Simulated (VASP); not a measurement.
# LaSi2Rh3 (P6/mmm) in VASP: further runs, part 2 of 2

VASP 6.6.1. The steps go on from the part before.

### Step 4. Single point, PBEsol+D4

The input, INCAR:

```
SYSTEM = LaSi2Rh3
PREC = Accurate
ENCUT = 520
EDIFF = 1E-7
ISMEAR = 1
SIGMA = 0.2
LREAL = .False.
LASPH = .True.
NELM = 100
ALGO = Normal
ISIF = 2
LWAVE = .False.
LCHARG = .True.
GGA = PS
IVDW = 13
LELF = .True.
LVHAR = .True.
NBANDS = 41
```

The input, KPOINTS:

```
regular mesh
0
Gamma
  3 3 4
  0 0 0
```

The input, POSCAR:

```
LaSi2Rh3
1.0
    5.6201080000      0.0000000000      0.0000000000
   -2.8100540000      4.8671563000      0.0000000000
    0.0000000000      0.0000000000      3.6453040000
La Si Rh
1 2 3
Direct
    0.0000000000      0.0000000000      0.0000000000
    0.6666666667      0.3333333333      0.0000000000
    0.3333333333      0.6666666667      0.0000000000
    0.5000000000      0.0000000000      0.5000000000
    0.0000000000      0.5000000000      0.5000000000
    0.5000000000      0.5000000000      0.5000000000
```

Potentials or basis: VASP PAW PBE potentials, release 64 (La, Si, Rh_pv).

Launch:

```
cat potpaw_PBE.64/La/POTCAR potpaw_PBE.64/Si/POTCAR potpaw_PBE.64/Rh_pv/POTCAR > POTCAR
mpirun -np 1 vasp_std > vasp.out
```

OUTCAR:

```text
SYSTEM = LaSi2Rh3
   PREC = Accurate
   ENCUT = 520
   EDIFF = 1E-7
   ISMEAR = 1
   LREAL = .False.
   LASPH = .True.
   NELM = 100
   ISIF = 2
   GGA = PS
   IVDW = 13

 ion  position               nearest neighbor table
   1  0.000  0.000  0.000-   2 3.24   3 3.24   3 3.24   2 3.24   2 3.24   3 3.24   5 3.35   6 3.35
                             5 3.35   5 3.35   5 3.35   6 3.35   6 3.35   6 3.35   4 3.35   4 3.35
   2  0.667  0.333  0.000-   4 2.44   4 2.44   5 2.44   5 2.44   6 2.44   6 2.44   1 3.24   1 3.24
                             1 3.24
   3  0.333  0.667  0.000-   4 2.44   4 2.44   5 2.44   5 2.44   6 2.44   6 2.44   1 3.24   1 3.24
                             1 3.24
   4  0.500  0.000  0.500-   2 2.44   3 2.44   2 2.44   3 2.44   5 2.81   6 2.81   6 2.81   5 2.81
                             1 3.35   1 3.35   1 3.35   1 3.35
   5  0.000  0.500  0.500-   2 2.44   3 2.44   2 2.44   3 2.44   4 2.81   4 2.81   6 2.81   6 2.81
                             1 3.35   1 3.35   1 3.35   1 3.35
   6  0.500  0.500  0.500-   2 2.44   3 2.44   2 2.44   3 2.44   4 2.81   4 2.81   5 2.81   5 2.81
                             1 3.35   1 3.35   1 3.35   1 3.35

  LATTYP: Found a hexagonal cell.
 ALAT       =     5.6201080000
 C/A-ratio  =     0.6486181404

  Lattice vectors:

 A1 = (   5.6201080000,   0.0000000000,   0.0000000000)
 A2 = (  -2.8100540000,   4.8671563000,   0.0000000000)
 A3 = (   0.0000000000,   0.0000000000,   3.6453040000)

Analysis of symmetry for initial positions (statically):
[... 178 lines left out ...]
      4     -35.9485      2.00000
      5     -35.9105      2.00000
      6     -35.9105      2.00000
[... 385 lines left out ...]
     40      13.2023     -0.00000
     41      13.2663     -0.00000

------------------------ aborting loop because EDIFF is reached ----------------------------------------

  DFT-D4 for vdW energy calculation

  Edisp (eV):   -2.06791

  FORCE on cell =-STRESS in cart. coord.  units (eV):
  Direction    XX          YY          ZZ          XY          YZ          ZX
  --------------------------------------------------------------------------------------
  -------------------------------------------------------------------------------------
  Total      -3.96684    -3.96684    -4.17519     0.00000    -0.00000     0.00000
  in kB     -63.73844   -63.73844   -67.08615     0.00000    -0.00000     0.00000
  external pressure =      -64.85 kB  Pullay stress =        0.00 kB

 VOLUME and BASIS-vectors are now :
 -----------------------------------------------------------------------------
  energy-cutoff  :      520.00
  volume of cell :       99.71
      direct lattice vectors                 reciprocal lattice vectors
     5.620108000  0.000000000  0.000000000     0.177932524  0.102729390  0.000000000
    -2.810054000  4.867156300  0.000000000     0.000000000  0.205458781  0.000000000
     0.000000000  0.000000000  3.645304000     0.000000000  0.000000000  0.274325543

 POSITION                                       TOTAL-FORCE (eV/Angst)
 -----------------------------------------------------------------------------------
      0.00000      0.00000      0.00000         0.000000      0.000000     -0.000000
      2.81005      1.62239      0.00000         0.000000     -0.000000     -0.000000
     -0.00000      3.24477      0.00000        -0.000000      0.000000      0.000000
      2.81005      0.00000      1.82265         0.000000      0.000000     -0.000000
     -1.40503      2.43358      1.82265         0.000000      0.000000     -0.000000
      1.40503      2.43358      1.82265         0.000000      0.000000     -0.000000
 -----------------------------------------------------------------------------------
    total drift:                                0.000000     -0.000000     -0.000000

  FREE ENERGIE OF THE ION-ELECTRON SYSTEM (eV)
  ---------------------------------------------------
  free  energy   TOTEN  =       -49.7168867429 eV

  energy  without entropy=      -49.7164824645  energy(sigma->0) =      -49.71675198
```

It took 2 min on 1 thread of AMD EPYC 7R13, shared host; peak memory 0.2 GiB.

Results:

| Item | Value |
| --- | --- |
| Free energy | -49.7169 eV |
| Pressure | -6.5 GPa |
| Band gap on the k mesh | zero (band 32 reaches 11.22 eV, above the bottom of band 33 at 9.40 eV) |
| Dispersion energy per atom | -0.345 eV |

Stress tensor (GPa, compression positive):
```
-6.37  0.00  0.00
 0.00 -6.37  0.00
 0.00  0.00 -6.71
```

Caveat: the k points lie up to 0.43 Å⁻¹ apart; the PAW data sets were made with another functional, which shifts forces and pressure a little; spin-orbit coupling is left out, which moves the levels of the heavy elements; pairwise dispersion overbinds metals, which lowers pressure and volume.

### Step 5. The runs side by side

| k mesh | gap on the mesh (eV) | pressure (GPa) |
| --- | --- | --- |
| 2 × 2 × 2 | none | -9.5 |
| 2 × 2 × 3 | none | -6.0 |
| 3 × 3 × 4 | none | -6.5 |

Alike in all rows: task single point; level PBEsol+D4; potentials or basis VASP PAW PBE potentials, release 64 (La, Si, Rh_pv); no spin polarisation; cell as given; cutoff (eV) 520; smearing methfessel-paxton 0.2 eV.

Caveats: all runs use coarse meshes; the PAW data sets were made with another functional, which shifts forces and pressure a little; spin-orbit coupling is left out, which moves the levels of the heavy elements; pairwise dispersion overbinds metals, which lowers pressure and volume.

Total energies depend on the potentials used, so only differences within one code and one set of settings carry meaning.
